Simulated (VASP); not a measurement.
# Vibrations of GeSe: a test of the settings

Aim: test the modes of GeSe against the numerical settings. The starting structure is a measured crystal structure from the Crystallography Open Database.

Method: Kohn-Sham DFT with plane waves and PAW; LDA, in VASP 6.6.1.

### Step 1. The structure

Symmetry: Pnma, No. 62, orthorhombic system. Conventional cell: a = 10.820 Å, b = 3.850 Å, c = 4.400 Å, α = 90.00°, β = 90.00°, γ = 90.00°. Nearest to Se lie 3 Ge at 2.57 to 2.59 Å. Nearest to Ge lie 3 Se at 2.57 to 2.59 Å. Farther neighbours and most contacts between anions are not listed.

### Step 2. Reference modes

The cell comes from a relaxation at this level, not shown (171.61 Å³).

INCAR reads:

```
SYSTEM = GeSe
PREC = Accurate
ENCUT = 450
EDIFF = 1E-08
NELM = 100
ISMEAR = 0
SIGMA = 0.03
LREAL = .FALSE.
ALGO = Normal
GGA = CA
NBANDS = 49
LORBIT = 11
LWAVE = .FALSE.
LCHARG = .FALSE.
KPAR = 8
IBRION = 6
NFREE = 2
POTIM = 0.015
NSW = 1
ISIF = 2
```

POSCAR reads:

```
GeSe
1.0
   10.6807626132      0.0000000000      0.0000000000
    0.0000000000      3.8395937186      0.0000000000
    0.0000000000      0.0000000000      4.1846565932
Se Ge
4 4
Direct
    0.3568728318      0.2500000000      0.0082879526
    0.6431271682      0.7500000000      0.9917120474
    0.1431271682      0.7500000000      0.5082879526
    0.8568728318      0.2500000000      0.4917120474
    0.6208639694      0.2500000000      0.3968088106
    0.3791360306      0.7500000000      0.6031911894
    0.8791360306      0.7500000000      0.8968088106
    0.1208639694      0.2500000000      0.1031911894
```

KPOINTS reads:

```
Automatic mesh
0
Gamma
2 6 6
0 0 0
```

Potentials, in the order of the species: Se and Ge_d (LDA family, release 64).

Run with:

```console
mpirun -np 8 vasp_std
```

The program printed:

```text
[banner, memory and clock lines left out]
running    8 mpi-ranks, on    1 nodes
 distrk:  each k-point on    1 cores,    8 groups
 distr:  one band on    1 cores,    1 groups

 POSCAR found type information on POSCAR SeGe
 POSCAR found :  2 types and       8 ions
|                                                                             |
|           W    W    AA    RRRRR   N    N  II  N    N   GGGG   !!!           |
|           W    W   A  A   R    R  NN   N  II  NN   N  G    G  !!!           |
|           W    W  A    A  R    R  N N  N  II  N N  N  G       !!!           |
|           W WW W  AAAAAA  RRRRR   N  N N  II  N  N N  G  GGG   !            |
|           WW  WW  A    A  R   R   N   NN  II  N   NN  G    G                |
|           W    W  A    A  R    R  N    N  II  N    N   GGGG   !!!           |
|                                                                             |
|     For optimal performance we recommend to set                             |
|       NCORE = 2 up to number-of-cores-per-socket                            |
|     NCORE specifies how many cores store one orbital (NPAR=cpu/NCORE).      |
|     This setting can greatly improve the performance of VASP for DFT.       |
|     The default, NCORE=1 might be grossly inefficient on modern             |
|     multi-core architectures or massively parallel machines. Do your        |
|     Unfortunately you need to use the default for GW and RPA                |
|     calculations (for HF NCORE is supported but not extensively tested      |
|     yet).                                                                   |
|                                                                             |

 LDA part: xc-table for (Slater(with rela. corr.)+CA(PZ))
 , standard interpolation
 POSCAR, INCAR and KPOINTS ok, starting setup
 FFT: planning ... GRIDC
 FFT: planning ... GRID_SOFT
 FFT: planning ... GRID
 WAVECAR not read
 entering main loop
       N       E                     dE             d eps       ncg     rms          rms(c)
DAV:   1     0.859333625740E+03    0.85933E+03   -0.33648E+04  3963   0.324E+03
DAV:   2     0.130908501598E+03   -0.72843E+03   -0.69892E+03  3136   0.902E+02
DAV:   3    -0.269631787122E+02   -0.15787E+03   -0.15116E+03  3614   0.217E+02
DAV:   4    -0.391505701095E+02   -0.12187E+02   -0.11940E+02  3754   0.663E+01
DAV:   5    -0.395266871458E+02   -0.37612E+00   -0.37462E+00  3668   0.120E+01    0.742E+00
DAV:   6    -0.391766007773E+02    0.35009E+00   -0.57106E-01  4362   0.429E+00    0.456E+00
DAV:   7    -0.391327076426E+02    0.43893E-01   -0.27341E-01  3992   0.199E+00    0.843E-01
DAV:   8    -0.391267248279E+02    0.59828E-02   -0.32326E-02  4135   0.131E+00    0.230E-01
DAV:   9    -0.391267327543E+02   -0.79263E-05   -0.35550E-03  3589   0.344E-01    0.847E-02
DAV:  10    -0.391267451933E+02   -0.12439E-04   -0.25384E-04  3861   0.851E-02    0.341E-02
DAV:  11    -0.391267465113E+02   -0.13180E-05   -0.29400E-05  4250   0.397E-02    0.836E-03
DAV:  12    -0.391267443431E+02    0.21682E-05   -0.76503E-06  4077   0.150E-02    0.359E-03
DAV:  13    -0.391267444157E+02   -0.72569E-07   -0.86287E-07  3457   0.480E-03    0.914E-04
DAV:  14    -0.391267444082E+02    0.74670E-08   -0.73908E-08  3108   0.122E-03
   1 F= -.39126744E+02 E0= -.39126744E+02  d E =-.836629E-11
[... from here on, the cycles between the ionic steps are left out ...]
   2 F= -.39126135E+02 E0= -.39126135E+02  d E =-.212457E-10
   3 F= -.39126065E+02 E0= -.39126065E+02  d E =-.694172E-11
   4 F= -.39126267E+02 E0= -.39126267E+02  d E =-.947533E-11
   5 F= -.39126267E+02 E0= -.39126267E+02  d E =-.897985E-11
   6 F= -.39126112E+02 E0= -.39126112E+02  d E =-.175241E-10
   7 F= -.39126097E+02 E0= -.39126097E+02  d E =-.479834E-11
   8 F= -.39126164E+02 E0= -.39126164E+02  d E =-.996200E-11
   9 F= -.39126193E+02 E0= -.39126193E+02  d E =-.227952E-10
  10 F= -.39126416E+02 E0= -.39126416E+02  d E =-.811325E-11
  11 F= -.39126416E+02 E0= -.39126416E+02  d E =-.958053E-11
  12 F= -.39126212E+02 E0= -.39126212E+02  d E =-.183629E-10
 Finite differences progress:
  Degree of freedom:   6/  6
  Displacement:        1/  2
  Total:              11/ 12
 bond charge predicted
       N       E                     dE             d eps       ncg     rms          rms(c)
DAV:   1    -0.391212927262E+02    0.49197E-02   -0.40338E+00  3603   0.839E+00    0.160E-01
DAV:   2    -0.391260576182E+02   -0.47649E-02   -0.50027E-02  3647   0.108E+00    0.576E-02
DAV:   3    -0.391261801449E+02   -0.12253E-03   -0.18602E-03  4548   0.374E-01    0.299E-02
DAV:   4    -0.391261911083E+02   -0.10963E-04   -0.20859E-04  3880   0.160E-01    0.121E-02
DAV:   5    -0.391261950977E+02   -0.39894E-05   -0.47608E-05  3609   0.530E-02    0.462E-03
DAV:   6    -0.391261953515E+02   -0.25387E-06   -0.39598E-06  4134   0.212E-02    0.251E-03
DAV:   7    -0.391261955059E+02   -0.15434E-06   -0.21536E-06  3652   0.107E-02    0.713E-04
DAV:   8    -0.391261954929E+02    0.12995E-07   -0.66092E-08  3598   0.843E-03    0.377E-04
DAV:   9    -0.391261954904E+02    0.25047E-08   -0.20215E-08  2770   0.516E-03
  13 F= -.39126195E+02 E0= -.39126195E+02  d E =-.990431E-11
 Finite differences progress:
  Degree of freedom:   6/  6
  Displacement:        2/  2
  Total:              12/ 12
```

The job ended after 5.4 min (8 MPI ranks of AMD EPYC 7R43, shared host; peak memory 3.8 GiB).

The logs omit lines about the potential files and the build; timing stands in the text.

Parts of OUTCAR (step 2):

```text
ion  position               nearest neighbor table
   1  0.357  0.250  0.008-   8 2.55   6 2.57   6 2.57
   2  0.643  0.750  0.992-   7 2.55   5 2.57   5 2.57
   3  0.143  0.750  0.508-   6 2.55   8 2.57   8 2.57
   4  0.857  0.250  0.492-   5 2.55   7 2.57   7 2.57
   5  0.621  0.250  0.397-   4 2.55   2 2.57   2 2.57
   6  0.379  0.750  0.603-   3 2.55   1 2.57   1 2.57
   7  0.879  0.750  0.897-   2 2.55   4 2.57   4 2.57
   8  0.121  0.250  0.103-   1 2.55   3 2.57   3 2.57

  LATTYP: Found a simple orthorhombic cell.
 ALAT       =     3.8395937186
 B/A-ratio  =     1.0898696320
 C/A-ratio  =     2.7817429124

 Subroutine GETGRP returns: Found  8 space group operations
 (whereof  2 operations were pure point group operations)

The static configuration has the point symmetry S_2 .
 The point group associated with its full space group is D_2h.

 Found     32 irreducible k-points:

   k-points           NKPTS =     32   k-points in BZ     NKDIM =     32   number of bands    NBANDS=     49

   dimension x,y,z NGX =    80 NGY =   28 NGZ =   30
   dimension x,y,z NGXF=   160 NGYF=   56 NGZF=   60

   ENCUT  =  450.0 eV  33.07 Ry    5.75 a.u.  18.47  6.64  7.24*2*pi/ulx,y,z

   NELECT =      80.0000    total number of electrons

 k-points in reciprocal lattice and weights: Automatic mesh
   0.00000000  0.00000000  0.00000000       0.014
   0.50000000  0.00000000  0.00000000       0.014
   0.00000000  0.16666667  0.00000000       0.028
   0.50000000  0.16666667  0.00000000       0.028
   0.00000000  0.33333333  0.00000000       0.028
   0.50000000  0.33333333  0.00000000       0.028
   0.00000000  0.50000000  0.00000000       0.014
   0.50000000  0.50000000  0.00000000       0.014
   0.00000000  0.00000000  0.16666667       0.028
[...]
0.00000000  0.50000000  0.50000000       0.014
   0.50000000  0.50000000  0.50000000       0.014

 average (electrostatic) potential at core
       1 -59.5211       2 -59.5305       3 -59.5201       4 -59.5179       5 -75.0755
       6 -75.0817       7 -75.0857       8 -75.0839

 E-fermi :   5.2371

 k-point     1 :       0.0000    0.0000    0.0000
  band No.  band energies     occupation
    ...
     36       3.0288      2.00000
     37       3.3913      2.00000
     38       3.6498      2.00000
     39       4.0977      2.00000
     40       4.6345      2.00000
     41       5.3673      0.00000
     42       7.6722      0.00000
     43       7.7088      0.00000
     44       7.7613      0.00000
     45       8.0989      0.00000
    ...

 k-point     2 :       0.5000    0.0000    0.0000
  band No.  band energies     occupation
    ...
     36       2.6686      2.00000
     37       3.0025      2.00000
     38       3.0224      2.00000
     39       4.4863      2.00000
     40       4.4938      2.00000
     41       7.2590      0.00000
     42       7.2896      0.00000
     43       7.4485      0.00000
     44       7.4559      0.00000
     45       8.6208      0.00000
    ...

 k-point     3 :       0.0000    0.1667    0.0000
  band No.  band energies     occupation
    ...
     36       3.1286      2.00000
     37       3.1713      2.00000
     38       4.0854      2.00000
     39       4.1764      2.00000
     40       4.3713      2.00000
     41       5.5760      0.00000
     42       7.1177      0.00000
     43       7.6702      0.00000
     44       8.0866      0.00000
     45       8.2641      0.00000
    ...

  Total        0.0091099      0.0563547      0.1019203      0.0000000      0.0000000     -0.0331275
  in kB        0.0850508      0.5261300      0.9515328      0.0000000      0.0000000     -0.3092796
  external PRESSURE =       0.5209045 kB  Pullay stress =       0.0000000 kB

  energy-cutoff  :      450.00
  volume of cell :      171.61
      direct lattice vectors                 reciprocal lattice vectors
    10.680762613  0.000000000  0.000000000     0.093626273  0.000000000  0.000000000
     0.000000000  3.839593719  0.000000000     0.000000000  0.260444222  0.000000000
     0.000000000  0.000000000  4.184656593     0.000000000  0.000000000  0.238968235

 POSITION                                       TOTAL-FORCE (eV/Angst)
 -----------------------------------------------------------------------------------
      3.81167      0.95990      0.03468         0.003105      0.000000     -0.000464
      6.86909      2.87970      4.14997         0.004804      0.000000     -0.061977
      1.52871      2.87970      2.12701        -0.003198      0.000000      0.000660
      9.15206      0.95990      2.05765         0.003804      0.000000      0.000508
      6.63130      0.95990      1.64551        -0.012987      0.000000      0.073086
      4.04946      2.87970      2.52415         0.003430      0.000000     -0.004589
      9.38984      2.87970      3.75284         0.002839      0.000000     -0.009530
      1.29092      0.95990      0.43182        -0.001797      0.000000      0.002306
 -----------------------------------------------------------------------------------
    total drift:                                0.000234      0.000000     -0.000514

  FREE ENERGIE OF THE ION-ELECTRON SYSTEM (eV)
  ---------------------------------------------------
  free  energy   TOTEN  =       -39.1261954904 eV

  energy  without entropy=      -39.1261954904  energy(sigma->0) =      -39.12619549

 Eigenvectors and eigenvalues of the dynamical matrix
 ----------------------------------------------------

   1 f  =    6.413232 THz    40.295527 2PiTHz  213.922405 cm-1    26.522986 meV
             X         Y         Z           dx          dy          dz
      3.811674  0.959898  0.034682     0.320565   -0.000000   -0.161177
      6.869089  2.879695  4.149974    -0.320565   -0.000000    0.161177
      1.528707  2.879695  2.127011     0.320565    0.000000    0.161177
      9.152055  0.959898  2.057646    -0.320565    0.000000   -0.161177
      6.631301  0.959898  1.660509     0.308440    0.000000   -0.161632
      4.049462  2.879695  2.524148    -0.308440    0.000000    0.161632
      9.389843  2.879695  3.752837     0.308440   -0.000000    0.161632
      1.290919  0.959898  0.431820    -0.308440   -0.000000   -0.161632

   2 f  =    5.733437 THz    36.024245 2PiTHz  191.246863 cm-1    23.711578 meV
             X         Y         Z           dx          dy          dz
      3.811674  0.959898  0.034682    -0.066819    0.000000    0.370125
      6.869089  2.879695  4.149974    -0.066819   -0.000000    0.370125
      1.528707  2.879695  2.127011    -0.066819   -0.000000   -0.370125
      9.152055  0.959898  2.057646    -0.066819    0.000000   -0.370125
      6.631301  0.959898  1.660509     0.069708    0.000000   -0.321999
      4.049462  2.879695  2.524148     0.069708   -0.000000   -0.321999
      9.389843  2.879695  3.752837     0.069708   -0.000000    0.321999
      1.290919  0.959898  0.431820     0.069708    0.000000    0.321999

   3 f  =    5.662139 THz    35.576270 2PiTHz  188.868635 cm-1    23.416716 meV
             X         Y         Z           dx          dy          dz
      3.811674  0.959898  0.034682    -0.178670    0.000000   -0.333527
      6.869089  2.879695  4.149974     0.178670   -0.000000    0.333527
      1.528707  2.879695  2.127011    -0.178670    0.000000    0.333527
      9.152055  0.959898  2.057646     0.178670   -0.000000   -0.333527
      6.631301  0.959898  1.660509    -0.142692    0.000000   -0.294067
      4.049462  2.879695  2.524148     0.142692   -0.000000    0.294067
      9.389843  2.879695  3.752837    -0.142692    0.000000    0.294067
      1.290919  0.959898  0.431820     0.142692   -0.000000   -0.294067

   4 f  =    5.520390 THz    34.685636 2PiTHz  184.140405 cm-1    22.830490 meV
             X         Y         Z           dx          dy          dz
      3.811674  0.959898  0.034682     0.264614   -0.000000    0.187741
      6.869089  2.879695  4.149974    -0.264614   -0.000000   -0.187741
      1.528707  2.879695  2.127011    -0.264614    0.000000    0.187741
      9.152055  0.959898  2.057646     0.264614    0.000000   -0.187741
      6.631301  0.959898  1.660509    -0.305203   -0.000000    0.227121
      4.049462  2.879695  2.524148     0.305203    0.000000   -0.227121
      9.389843  2.879695  3.752837     0.305203   -0.000000    0.227121
      1.290919  0.959898  0.431820    -0.305203   -0.000000   -0.227121

   5 f  =    5.382119 THz    33.816853 2PiTHz  179.528175 cm-1    22.258647 meV
             X         Y         Z           dx          dy          dz
      3.811674  0.959898  0.034682     0.294474    0.000000    0.118947
      6.869089  2.879695  4.149974     0.294474   -0.000000    0.118947
      1.528707  2.879695  2.127011    -0.294474   -0.000000    0.118947
      9.152055  0.959898  2.057646    -0.294474    0.000000    0.118947
      6.631301  0.959898  1.660509     0.365703   -0.000000   -0.124088
      4.049462  2.879695  2.524148     0.365703    0.000000   -0.124088
      9.389843  2.879695  3.752837    -0.365703   -0.000000   -0.124088
      1.290919  0.959898  0.431820    -0.365703    0.000000   -0.124088

   6 f  =    5.237310 THz    32.906988 2PiTHz  174.697852 cm-1    21.659763 meV
             X         Y         Z           dx          dy          dz
      3.811674  0.959898  0.034682    -0.296285    0.000000    0.293048
      6.869089  2.879695  4.149974     0.296285   -0.000000   -0.293048
      1.528707  2.879695  2.127011     0.296285   -0.000000    0.293048
      9.152055  0.959898  2.057646    -0.296285    0.000000   -0.293048
      6.631301  0.959898  1.660509     0.111503    0.000000    0.252796
      4.049462  2.879695  2.524148    -0.111503   -0.000000   -0.252796
      9.389843  2.879695  3.752837    -0.111503   -0.000000    0.252796
      1.290919  0.959898  0.431820     0.111503    0.000000   -0.252796

   7 f  =    5.100329 THz    32.046315 2PiTHz  170.128678 cm-1    21.093258 meV
             X         Y         Z           dx          dy          dz
      3.811674  0.959898  0.034682    -0.178808   -0.000000    0.318676
      6.869089  2.879695  4.149974    -0.178808    0.000000    0.318676
      1.528707  2.879695  2.127011     0.178808    0.000000    0.318676
      9.152055  0.959898  2.057646     0.178808   -0.000000    0.318676
      6.631301  0.959898  1.660509    -0.072806   -0.000000   -0.333426
      4.049462  2.879695  2.524148    -0.072806    0.000000   -0.333426
      9.389843  2.879695  3.752837     0.072806    0.000000   -0.333426
      1.290919  0.959898  0.431820     0.072806   -0.000000   -0.333426

   8 f  =    4.989193 THz    31.348023 2PiTHz  166.421560 cm-1    20.633634 meV
             X         Y         Z           dx          dy          dz
      3.811674  0.959898  0.034682    -0.336789   -0.000000   -0.106439
      6.869089  2.879695  4.149974    -0.336789    0.000000   -0.106439
      1.528707  2.879695  2.127011    -0.336789    0.000000    0.106439
      9.152055  0.959898  2.057646    -0.336789   -0.000000    0.106439
      6.631301  0.959898  1.660509     0.353085   -0.000000    0.023978
      4.049462  2.879695  2.524148     0.353085    0.000000    0.023978
      9.389843  2.879695  3.752837     0.353085    0.000000   -0.023978
      1.290919  0.959898  0.431820     0.353085   -0.000000   -0.023978

   9 f  =    4.915256 THz    30.883467 2PiTHz  163.955305 cm-1    20.327858 meV
             X         Y         Z           dx          dy          dz
      3.811674  0.959898  0.034682    -0.000000    0.415997   -0.000000
      6.869089  2.879695  4.149974    -0.000000   -0.415997   -0.000000
      1.528707  2.879695  2.127011    -0.000000   -0.415997    0.000000
      9.152055  0.959898  2.057646    -0.000000    0.415997    0.000000
      6.631301  0.959898  1.660509     0.000000    0.277393   -0.000000
      4.049462  2.879695  2.524148     0.000000   -0.277393    0.000000
      9.389843  2.879695  3.752837     0.000000   -0.277393   -0.000000
      1.290919  0.959898  0.431820     0.000000    0.277393   -0.000000

  10 f  =    4.718907 THz    29.649768 2PiTHz  157.405800 cm-1    19.515823 meV
             X         Y         Z           dx          dy          dz
      3.811674  0.959898  0.034682    -0.000000   -0.412344   -0.000000
      6.869089  2.879695  4.149974    -0.000000   -0.412344   -0.000000
      1.528707  2.879695  2.127011    -0.000000    0.412344    0.000000
      9.152055  0.959898  2.057646    -0.000000    0.412344    0.000000
      6.631301  0.959898  1.660509     0.000000    0.282795   -0.000000
      4.049462  2.879695  2.524148     0.000000    0.282795    0.000000
      9.389843  2.879695  3.752837     0.000000   -0.282795   -0.000000
      1.290919  0.959898  0.431820     0.000000   -0.282795    0.000000

  11 f  =    4.250699 THz    26.707929 2PiTHz  141.788055 cm-1    17.579470 meV
             X         Y         Z           dx          dy          dz
      3.811674  0.959898  0.034682    -0.000000   -0.356817   -0.000000
      6.869089  2.879695  4.149974    -0.000000    0.356817   -0.000000
      1.528707  2.879695  2.127011    -0.000000   -0.356817   -0.000000
      9.152055  0.959898  2.057646     0.000000    0.356817    0.000000
    [... 144 further lines ...]
      4.049462  2.879695  2.524148    -0.000000    0.344619   -0.000000
      9.389843  2.879695  3.752837    -0.000000    0.344619   -0.000000
      1.290919  0.959898  0.431820    -0.000000    0.344619   -0.000000

 ELASTIC MODULI CONTR FROM IONIC RELAXATION (kBar)
 Direction    XX          YY          ZZ          XY          YZ          ZX
 --------------------------------------------------------------------------------
 XX        -823.4339   -139.2459    -45.2055      0.0000      0.0000      0.0000
 YY        -139.2459   -166.2413   -214.2096      0.0000     -0.0000      0.0000
 ZZ         -45.2055   -214.2096   -476.4481      0.0000      0.0000      0.0000
 XY           0.0000      0.0000      0.0000   -153.7793      0.0000      0.0000
 YZ           0.0000     -0.0000      0.0000      0.0000   -245.8255      0.0000
 ZX          -0.0000      0.0000      0.0000      0.0000      0.0000    -93.0187
 --------------------------------------------------------------------------------

 total charge
# of ion       s       p       d       tot
------------------------------------------
    1        1.480   2.319   0.039   3.839
    2        1.480   2.319   0.039   3.839
    3        1.480   2.319   0.039   3.839
    4        1.480   2.319   0.039   3.839
    5        1.320   0.828  10.033  12.181
    6        1.320   0.828  10.033  12.181
    7        1.320   0.828  10.033  12.181
    8        1.320   0.828  10.033  12.181
--------------------------------------------------
tot         11.202  12.588  40.289  64.079

[... 3 further parts left out ...]
```

The last energy, forces, stress and levels in OUTCAR belong to the last displaced cell, not to the cell of POSCAR.

Reference: the zone-centre modes are at the top B2g (4) 213.9, B3u (3) 191.2, B2g (3) 188.9, Ag (4) 184.1 cm⁻¹, at the bottom B2g (1) 71.6, Ag (2) 68.6, Ag (1) 39.5, B3g (1) 35.3 cm⁻¹, with 11 more of the listed ones between (levels within 1 cm⁻¹ of another are left out).

(Part 1 of 2 ends here.)

[Lines on the potential files, build, host, timing and source positions are cut from VASP's logs without a mark.]

[Logs are printed without paths, hosts, clocks, repeated set-up lines and the standing remarks that a program may print on its own settings, such as how far it seeks lower states.]

[Hosts, paths, dates, database ids (printed as entryN), source tags and the programs' standing remarks are cut or masked in the printed files.]
